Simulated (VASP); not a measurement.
# Mg5Te2O12 (a cell with a defect) in VASP: a series of runs

One crystal, Mg5Te2O12 (a cell with a defect), is run at these levels: PBE; tasks: single point, molecular dynamics.

Everything below comes from runs of VASP 6.6.1. Logs are shortened: lines on timing, memory, paths and dates and some standing lists are left out, and cuts for length are marked.

## 1. The crystal as given

The cell holds a defect, 19 atoms: a = 6.036 Å, b = 6.036 Å, c = 6.036 Å, α = 90.71°, β = 90.71°, γ = 90.71°.

## 2. Single point, PBE

File INCAR:

```
PREC = Accurate ; ENCUT = 520
EDIFF = 1E-6 ; ISMEAR = -1
SIGMA = 0.05 ; LREAL = Auto
LASPH = T ; NELM = 100
ALGO = Normal ; ISIF = 2
LWAVE = F ; LCHARG = F
GGA = PE ; NELECT = 96.0
NBANDS = 62
```

File KPOINTS:

```
Automatic mesh
0
Gamma
  2 2 2
```

File POSCAR:

```
Mg5Te2O12
1.0
    4.2944520000      2.4794030000      3.4410370000
   -4.2944520000      2.4794030000      3.4410370000
    0.0000000000     -4.9588070000      3.4410370000
Mg Te O
5 2 12
Direct
    0.2388268248      0.5544200600      0.0546661135
    0.5548174752      0.0551961032      0.2594917480
    0.9380669702      0.7693143564      0.4491778735
    0.7418658578      0.4469271787      0.9266738998
    0.0641087908      0.2358419945      0.5619696183
    0.0047078108     -0.0029066648     -0.0025276711
    0.5010428346      0.5082847365      0.4874014673
    0.4786054318      0.5868381004      0.8024236253
    0.8013223667      0.4469348919      0.5902292208
    0.6203789421      0.7947201618      0.4181854554
    0.5331993103      0.4292745255      0.1799143455
    0.1939543505      0.5485979697      0.4228812395
    0.4034994326      0.2088063728      0.5119483075
    0.9283681411      0.1049103402      0.3083229023
    0.3108473820      0.9142305377      0.0714207811
    0.9335329574      0.7006278045      0.0931964272
    0.6932341643      0.0812119552      0.9523589105
    0.0586914694      0.9168684848      0.6971044199
    0.0802847880      0.3037125967      0.9163664300
```

Potentials or basis: VASP PAW PBE potentials, release 64 (Mg, Te, O).

Run with:

```bash
cat potpaw_PBE.64/Mg/POTCAR potpaw_PBE.64/Te/POTCAR potpaw_PBE.64/O/POTCAR > POTCAR
mpirun -np 1 vasp_std > vasp.out
```

OUTCAR:

```text
PREC = Accurate
   ENCUT = 520
   EDIFF = 1E-6
   ISMEAR = -1
   LREAL = Auto
   LASPH = T
   NELM = 100
   ISIF = 2
   GGA = PE
   NELECT = 96.0

 ion  position               nearest neighbor table
   1  0.239  0.554  0.055-  19 1.95  16 2.07  11 2.08   8 2.12  15 2.21  12 2.24   7 3.05   6 3.06
                             4 3.15   4 3.21   3 3.28   6 3.64
   2  0.555  0.055  0.259-  10 1.89  13 2.01  15 2.02  17 2.05  14 2.29  11 2.32   7 3.07   3 3.12
                             6 3.18   4 3.32   7 3.60
   3  0.938  0.769  0.449-  18 1.87  10 1.93  12 2.06  16 2.18  14 2.21   9 2.28   5 2.98   7 3.07
                             6 3.10   2 3.12   1 3.28   5 3.39   6 3.58
   4  0.742  0.447  0.927-   8 1.95  11 2.00   9 2.07  16 2.14  19 2.23  17 2.23   7 3.04   1 3.15
                             6 3.19   1 3.21   5 3.22   2 3.32
   5  0.064  0.236  0.562-  14 1.89   9 2.05  13 2.08  18 2.10  19 2.17  12 2.21   3 2.98   6 3.04
                             7 3.13   4 3.22   3 3.39
   6  0.005  0.997  0.997-  18 1.90  16 1.93  15 1.97  19 1.97  17 1.97  14 2.04   5 3.04   1 3.06
                             3 3.10   2 3.18   4 3.19   3 3.58   1 3.64
   7  0.501  0.508  0.487-  13 1.90  12 1.91  10 1.92  11 1.92   9 1.95   8 1.96   4 3.04   1 3.05
                             3 3.07   2 3.07   5 3.13   2 3.60
   8  0.479  0.587  0.802-   4 1.95   7 1.96   1 2.12
   9  0.801  0.447  0.590-   7 1.95   5 2.05   4 2.07   3 2.28
  10  0.620  0.795  0.418-   2 1.89   7 1.92   3 1.93
  11  0.533  0.429  0.180-   7 1.92   4 2.00   1 2.08   2 2.32
  12  0.194  0.549  0.423-   7 1.91   3 2.06   5 2.21   1 2.24
  13  0.403  0.209  0.512-   7 1.90   2 2.01   5 2.08
  14  0.928  0.105  0.308-   5 1.89   6 2.04   3 2.21   2 2.29
  15  0.311  0.914  0.071-   6 1.97   2 2.02   1 2.21
  16  0.934  0.701  0.093-   6 1.93   1 2.07   4 2.14   3 2.18
  17  0.693  0.081  0.952-   6 1.97   2 2.05   4 2.23
  18  0.059  0.917  0.697-   3 1.87   6 1.90   5 2.10
  19  0.080  0.304  0.916-   1 1.95   6 1.97   5 2.17   4 2.23

  LATTYP: Found a trigonal (rhomboedric) cell.
 ALAT       =     6.0357677931
 COS(alpha) =    -0.0124660160

  Lattice vectors:

 A1 = (   4.2944520000,   2.4794030000,   3.4410370000)
 A2 = (  -4.2944520000,   2.4794030000,   3.4410370000)
 A3 = (   0.0000000000,  -4.9588070000,   3.4410370000)

Analysis of symmetry for initial positions (statically):
=====================================================================
 Subroutine PRICEL returns:
 Original cell was already a primitive cell.

 Routine SETGRP: Setting up the symmetry group for a
 trigonal (rhombohedral) supercell.

 Subroutine GETGRP returns: Found  1 space group operations
 (whereof  1 operations were pure point group operations)
 out of a pool of 12 trial point group operations.

The static configuration has the point symmetry C_1 .

Analysis of symmetry for dynamics (positions and initial velocities):
=====================================================================
 Subroutine PRICEL returns:
 Original cell was already a primitive cell.

 Routine SETGRP: Setting up the symmetry group for a
 trigonal (rhombohedral) supercell.

 Subroutine GETGRP returns: Found  1 space group operations
 (whereof  1 operations were pure point group operations)
 out of a pool of 12 trial point group operations.

The dynamic configuration has the point symmetry C_1 .

 Subroutine INISYM returns: Found  1 space group operations
 (whereof  1 operations are pure point group operations),
 and found     1 'primitive' translations

----------------------------------------------------------------------------------------

                                     Primitive cell

  volume of cell :     219.8343

  direct lattice vectors                    reciprocal lattice vectors
     4.294452000  2.479403000  3.441037000     0.116429291  0.067220474  0.096870030
    -4.294452000  2.479403000  3.441037000    -0.116429291  0.067220474  0.096870030
     0.000000000 -4.958807000  3.441037000     0.000000000 -0.134440947  0.096870010

  length of vectors
     6.035767793  6.035767793  6.035768592     0.165705083  0.165705083  0.165705061

  position of ions in fractional coordinates (direct lattice)
     0.238826825  0.554420060  0.054666113
     0.554817475  0.055196103  0.259491748
     0.938066970  0.769314356  0.449177873
     0.741865858  0.446927179  0.926673900
     0.064108791  0.235841994  0.561969618
     0.004707811  0.997093335  0.997472329
[... 11 lines left out ...]
     0.058691469  0.916868485  0.697104420
     0.080284788  0.303712597  0.916366430

  ion indices of the primitive-cell ions
   primitive index   ion index
                 1           1
                 2           2
                 3           3
                 4           4
                 5           5
                 6           6
[... 11 lines left out ...]
                18          18
                19          19

----------------------------------------------------------------------------------------

 KPOINTS: Automatic mesh

Automatic generation of k-mesh.
 Grid dimensions read from file:
 generate k-points for:    2    2    2

 Generating k-lattice:

  Cartesian coordinates                     Fractional coordinates (reciprocal lattice)
     0.058214645  0.033610237  0.048435015     0.500000000 -0.000000000  0.000000000
    -0.058214645  0.033610237  0.048435015    -0.000000000  0.500000000  0.000000000
     0.000000000 -0.067220474  0.048435005     0.000000000  0.000000000  0.500000000

  Length of vectors
     0.082852541  0.082852541  0.082852530

  Shift w.r.t. Gamma in fractional coordinates (k-lattice)
     0.000000000  0.000000000  0.000000000

 Subroutine IBZKPT returns following result:
 ===========================================

 Found      8 irreducible k-points:

 Following reciprocal coordinates:
            Coordinates               Weight
  0.000000  0.000000  0.000000      1.000000
  0.500000 -0.000000 -0.000000      1.000000
 -0.000000  0.500000 -0.000000      1.000000
 -0.000000 -0.000000  0.500000      1.000000
  0.500000  0.500000 -0.000000      1.000000
  0.500000 -0.000000  0.500000      1.000000
 -0.000000  0.500000  0.500000      1.000000
  0.500000  0.500000  0.500000      1.000000
   k-points           NKPTS =      8   k-points in BZ     NKDIM =      8   number of bands    NBANDS=     62
   number of dos      NEDOS =    301   number of ions     NIONS =     19
   total plane-waves  NPLWV = 110592
   dimension x,y,z NGX =    48 NGY =   48 NGZ =   48
   dimension x,y,z NGXF=    96 NGYF=   96 NGZF=   96
   ions per type =               5   2  12
   NGX,Y,Z   is equivalent  to a cutoff of  13.22, 13.22, 13.22 a.u.
   NGXF,Y,Z  is equivalent  to a cutoff of  26.44, 26.44, 26.44 a.u.
 SYSTEM =  unknown system
   PREC   = accura    normal or accurate (medium, high low for compatibility)
   ISTART =      0    job   : 0-new  1-cont  2-samecut
   ICHARG =      2    charge: 1-file 2-atom 10-const
   ISPIN  =      1    spin polarized calculation?
   LNONCOLLINEAR =      F non collinear calculations
   LSORBIT =      F    spin-orbit coupling
   LASPH  =      T    aspherical Exc in radial PAW
   ENCUT  =  520.0 eV  38.22 Ry    6.18 a.u.  11.22 11.22 11.22*2*pi/ulx,y,z
   NELM   =    100;   NELMIN=  2; NELMDL= -5     # of ELM steps
   EDIFF  = 0.1E-05   stopping-criterion for ELM
   LREAL  =      T    real-space projection
   EDIFFG = 0.1E-04   stopping-criterion for IOM
   NSW    =      0    number of steps for IOM
   IBRION =     -1    ionic relax: 0-MD 1-quasi-New 2-CG
   NFREE  =      0    steps in history (QN), initial steepest desc. (CG)
   ISIF   =      2    stress and relaxation
   ISYM   =      2    0-nonsym 1-usesym 2-fastsym
   POTIM  = 0.5000    time-step for ionic-motion
   TEBEG  =    0.0;   TEEND  =   0.0 temperature during run
   PSTRESS=    0.0 pullay stress
   NELECT =      96.0000    total number of electrons
   NUPDOWN=      -1.0000    fix difference up-down
   EMIN   =  10.00;   EMAX   =-10.00  energy-range for DOS
   EFERMI =   0.00;   METHOD = LEGACY
   ISMEAR =    -1;   SIGMA  =   0.05  broadening in eV -4-tet -1-fermi 0-gaus
   EFERMI_NEDOS =   21; number of points for ismear=-14 and -15
   IALGO  =     38    algorithm
   IMIX   =      4    mixing-type and parameters
     AMIX     =   0.40;   BMIX     =  1.00
     AMIX_MAG =   1.60;   BMIX_MAG =  1.00
  volume/ion in A,a.u.               =      11.57        78.08
  Fermi-wavevector in a.u.,A,eV,Ry     =   1.242034  2.347103 20.988998  1.542648
  Thomas-Fermi vector in A             =   2.376406
   LORBIT       =      0    0 simple, 1 ext, 2 COOP (PROOUT), +10 PAW based schemes
   GGA     = PE    functional components
   LHFCALC =     F    Hartree Fock is set to
   AEXX    =    0.0000 exact exchange contribution
   IVDW    =     0    specifies the selected vdW correction
   LEPSILON=     F    determine dielectric tensor
   LRPA    =     F    only Hartree local field effects (RPA)
 non-spin polarized calculation
  energy-cutoff  :      520.00
  volume of cell :      219.83
 maximum number of plane-waves:      5940
 NGX is ok and might be reduce to    48
   NGX = 23   NGY = 23   NGZ = 23

 number of electron      96.0000003 magnetization

 Free energy of the ion-electron system (eV)
  ---------------------------------------------------
  ext. energy  EPLUGINS =         0.00000000
  ---------------------------------------------------
  free energy    TOTEN  =      -100.31991278 eV

  energy without entropy =     -100.31991278  energy(sigma->0) =     -100.31991278

 E-fermi :   4.4220     XC(G=0): -10.2950

 val. band max:        3.2833964790   @ k =  -0.0000   0.5000   0.5000
 cond. band min:       5.8073106829   @ k =   0.0000   0.0000   0.0000
 fundamental gap:      2.5239142039
 Fermi energy:         4.4219974946

 k-point     1 :       0.0000    0.0000    0.0000
  band No.  band energies     occupation
      1     -16.5713      2.00000
      2     -16.1216      2.00000
      3     -14.6110      2.00000
      4     -14.4231      2.00000
      5     -14.1526      2.00000
      6     -13.9472      2.00000
[... 493 lines left out ...]
     59      12.9288      0.00000
     60      13.0408      0.00000
 [bands above 60 left out]

------------------------ aborting loop because EDIFF is reached ----------------------------------------

  FORCE on cell =-STRESS in cart. coord.  units (eV):
  Direction    XX          YY          ZZ          XY          YZ          ZX
  --------------------------------------------------------------------------------------
  -------------------------------------------------------------------------------------
  Total       23.9209362     25.8206602     26.2595721     -1.9720921     -1.1554467      0.3940435
  in kB      174.3384694    188.1838709    191.3827108    -14.3728286     -8.4210256      2.8718333
  external PRESSURE =     184.6350170 kB  Pullay stress =       0.0000000 kB

 VOLUME and BASIS-vectors are now :
 -----------------------------------------------------------------------------
  energy-cutoff  :      520.00
  volume of cell :      219.83
      direct lattice vectors                 reciprocal lattice vectors
     4.294452000  2.479403000  3.441037000     0.116429291  0.067220474  0.096870030
    -4.294452000  2.479403000  3.441037000    -0.116429291  0.067220474  0.096870030
     0.000000000 -4.958807000  3.441037000     0.000000000 -0.134440947  0.096870010

 POSITION                                       TOTAL-FORCE (eV/Angst)
 -----------------------------------------------------------------------------------
     -1.35530      1.69570      2.91770         0.375185      0.802655      1.035239
      2.14560      0.22570      2.99200        -0.739967      0.908285     -0.249626
      0.72470      2.00590      7.42080         0.888229      0.202123     -0.901815
      1.26660     -1.64770      7.27940         0.502197     -0.296722      0.074565
     -0.73750     -2.04300      2.96590         0.039196      0.407853      1.318001
     -4.26175     -2.46240      6.87957        -0.953452     -0.372985      1.159652
[... 11 lines left out ...]
     -3.68540     -1.03800      5.75570        -0.697696     -0.376439      0.657082
     -0.95950     -3.59200      4.47460        -0.132572      0.089652     -0.394489
 -----------------------------------------------------------------------------------
    total drift:                               -0.009976      0.000137     -0.000266

  FREE ENERGIE OF THE ION-ELECTRON SYSTEM (eV)
  ---------------------------------------------------
  free  energy   TOTEN  =      -100.3199127832 eV

  energy  without entropy=     -100.3199127831  energy(sigma->0) =     -100.31991278
```

It took 4.3 min on 1 thread of AMD EPYC 7R13 (Zen 3), shared host; peak memory 0.32 GiB.

Results:

* Free energy: -100.3199 eV
* Largest force: 2.090 eV/Å
* Band gap on the k mesh: 2.52 eV, indirect (least direct gap 2.65 eV)

Forces in eV/Å, atoms in the order of the input:
```
Mg   0.375  0.803  1.035
Mg  -0.740  0.908 -0.250
Mg   0.888  0.202 -0.902
Mg   0.502 -0.297  0.075
Mg   0.039  0.408  1.318
Te  -0.953 -0.373  1.160
Te  -0.253 -1.311  1.608
O   -0.602  0.328 -1.570
O    0.509  0.541  0.192
O   -0.050 -0.843 -0.341
O    0.360 -0.294 -0.061
O   -1.148  0.575 -0.256
O    0.598 -0.695 -0.134
O    1.167  0.381 -1.339
O   -1.601 -1.090 -0.692
O    0.341  0.015 -0.889
O    1.397  1.029  0.785
O   -0.698 -0.376  0.657
O   -0.133  0.090 -0.394
```

Levels at points of the mesh, in eV from the valence-band top:
| k point | band 44 | band 45 | band 46 | band 47 | band 48 | band 49 | band 50 | band 51 | band 52 | band 53 |
| --- | --- | --- | --- | --- | --- | --- | --- | --- | --- | --- |
| (0.00, 0.00, 0.00) | -0.69 | -0.51 | -0.47 | -0.14 | -0.13 | 2.52 | 3.95 | 6.69 | 6.85 | 7.60 |
| (0.50, 0.00, 0.00) | -0.65 | -0.48 | -0.34 | -0.26 | -0.10 | 3.32 | 3.97 | 6.55 | 6.82 | 7.39 |
| (0.00, 0.50, 0.00) | -0.68 | -0.63 | -0.41 | -0.27 | -0.16 | 3.30 | 3.87 | 6.28 | 6.96 | 7.46 |
| (0.00, 0.00, 0.50) | -0.79 | -0.69 | -0.60 | -0.20 | -0.01 | 3.26 | 4.06 | 6.42 | 6.95 | 7.25 |
| (0.50, 0.50, 0.00) | -0.60 | -0.54 | -0.42 | -0.24 | -0.13 | 3.41 | 4.10 | 6.25 | 7.08 | 7.16 |
| (0.50, 0.00, 0.50) | -0.79 | -0.45 | -0.38 | -0.21 | -0.04 | 3.44 | 4.32 | 6.43 | 6.64 | 7.28 |
| (0.00, 0.50, 0.50) | -0.76 | -0.55 | -0.42 | -0.25 | 0.00 | 3.38 | 4.22 | 6.33 | 6.68 | 7.25 |
| (0.50, 0.50, 0.50) | -0.67 | -0.49 | -0.29 | -0.24 | -0.09 | 3.48 | 4.23 | 6.42 | 6.81 | 7.00 |

Caveat: the k mesh is coarse (spacing up to 0.52 Å⁻¹), so the values aren't converged; the cell carries a net charge on a neutralising background, which shifts energy and pressure; the cell is charged against a uniform background, so pressure and absolute levels hang on convention; spin-orbit coupling is left out, which moves the levels of the heavy elements.

## 3. Single point, PBE

File INCAR:

```
SYSTEM = Mg5Te2O12
PREC     = Accurate       ! precision mode
ENCUT    = 520            ! plane-wave cutoff, eV
EDIFF    = 1E-6           ! SCF threshold, eV
ISMEAR   = -1             ! smearing method
SIGMA    = 0.05           ! smearing width, eV
LREAL    = Auto         
LASPH    = .True.         ! aspherical terms in the spheres
NELM     = 80             ! most SCF steps
ALGO     = Normal         ! electronic algorithm
ISIF     = 2              ! what is computed and relaxed
LWAVE    = .False.        ! write WAVECAR
LCHARG   = .False.        ! write CHGCAR
GGA      = PE             ! functional
NELECT   = 96.0         
NBANDS   = 62             ! bands
```

File KPOINTS:

```
Automatic mesh
0
Gamma
  2 2 2
  0 0 0
```

File POSCAR:

```
Mg5Te2O12
1.0
    4.2944520000      2.4794030000      3.4410370000
   -4.2944520000      2.4794030000      3.4410370000
    0.0000000000     -4.9588070000      3.4410370000
Mg Te O
5 2 12
Direct
    0.2581480320      0.5831720397      0.0621866328
    0.5290718009      0.0538540082      0.2315089093
    0.9439386466      0.7599803674      0.4188712961
    0.7480452726      0.4226254053      0.9561300512
    0.1024009932      0.2698030272      0.5529240732
   -0.0114774290      0.0071046858     -0.0164639988
    0.5147907747      0.4967908064      0.5082509577
    0.4791120078      0.5368609360      0.8140277217
    0.8230499316      0.4644942882      0.5651240311
    0.6148086100      0.7883115389      0.4360928559
    0.5376735596      0.3745794093      0.2049974415
    0.2131254128      0.5683744643      0.4011959207
    0.4179687912      0.1999665874      0.5402329293
    0.9261766037      0.0857201264      0.2968657156
    0.2755028947      0.9178898628      0.0899413071
    0.9127905781      0.7080845993      0.0372877544
    0.6799408730      0.0890156513      0.9414871588
    0.0380245150      0.9576761958      0.6875128089
    0.0704362268      0.3154267402      0.9405104490
```

Potentials or basis: VASP PAW PBE potentials, release 64 (Mg, Te, O).

Run with:

```bash
cat potpaw_PBE.64/Mg/POTCAR potpaw_PBE.64/Te/POTCAR potpaw_PBE.64/O/POTCAR > POTCAR
mpirun -np 1 vasp_std > vasp.out
```

It took 4.7 min on 1 thread of AMD EPYC 7R13 (Zen 3), shared host; peak memory 0.32 GiB.

The run converged. Its results:

* Free energy: -100.0528 eV
* Largest force: 2.450 eV/Å
* Band gap on the k mesh: 2.74 eV, direct

Forces in eV/Å, atoms in the order of the input:
```
Mg   0.656 -0.018 -0.544
Mg   0.666 -0.745  0.809
Mg  -0.563 -0.437  0.650
Mg  -0.097  0.396  0.038
Mg  -0.518 -0.952 -1.516
Te  -1.672 -1.347  1.179
Te   0.306  1.810 -0.240
O   -1.467 -0.306  0.305
O    1.207 -0.444  0.627
O   -0.740  0.444 -0.746
O   -1.621  1.329  1.255
O   -0.097 -0.634 -0.076
O    0.031 -0.625 -0.457
O    0.690  0.136 -0.173
O    0.289  0.116 -0.483
O    1.143 -1.524 -0.261
O    1.290  0.884  0.257
O    0.591  1.193 -0.779
O   -0.094  0.721  0.153
```

Levels at points of the mesh, in eV from the valence-band top:
| k point | band 45 | band 46 | band 47 | band 48 | band 49 | band 50 | band 51 | band 52 |
| --- | --- | --- | --- | --- | --- | --- | --- | --- |
| (0.00, 0.00, 0.00) | -0.80 | -0.74 | -0.40 | 0.00 | 2.74 | 4.21 | 6.57 | 7.46 |
| (0.50, 0.00, 0.00) | -0.80 | -0.46 | -0.42 | -0.13 | 3.80 | 3.90 | 6.47 | 6.77 |
| (0.00, 0.50, 0.00) | -0.68 | -0.63 | -0.47 | -0.04 | 3.74 | 4.09 | 6.44 | 7.04 |
| (0.00, 0.00, 0.50) | -0.87 | -0.68 | -0.27 | -0.04 | 3.81 | 4.10 | 6.86 | 6.99 |
| (0.50, 0.50, 0.00) | -0.69 | -0.44 | -0.37 | -0.18 | 3.94 | 4.23 | 6.34 | 7.07 |
| (0.50, 0.00, 0.50) | -0.73 | -0.50 | -0.33 | -0.04 | 4.01 | 4.29 | 6.47 | 7.06 |
| (0.00, 0.50, 0.50) | -0.75 | -0.63 | -0.36 | -0.02 | 4.01 | 4.40 | 6.76 | 7.02 |
| (0.50, 0.50, 0.50) | -0.75 | -0.42 | -0.27 | -0.09 | 4.09 | 4.43 | 6.45 | 6.91 |

Caveat: the k mesh is coarse (spacing up to 0.52 Å⁻¹), so the values aren't converged; the cell carries a net charge on a neutralising background, which shifts energy and pressure; the cell is charged against a uniform background, so pressure and absolute levels hang on convention; spin-orbit coupling is left out, which moves the levels of the heavy elements. PBE gaps usually lie below the measured ones, often by a third to a half.

(Part 1 of 2 ends here.)
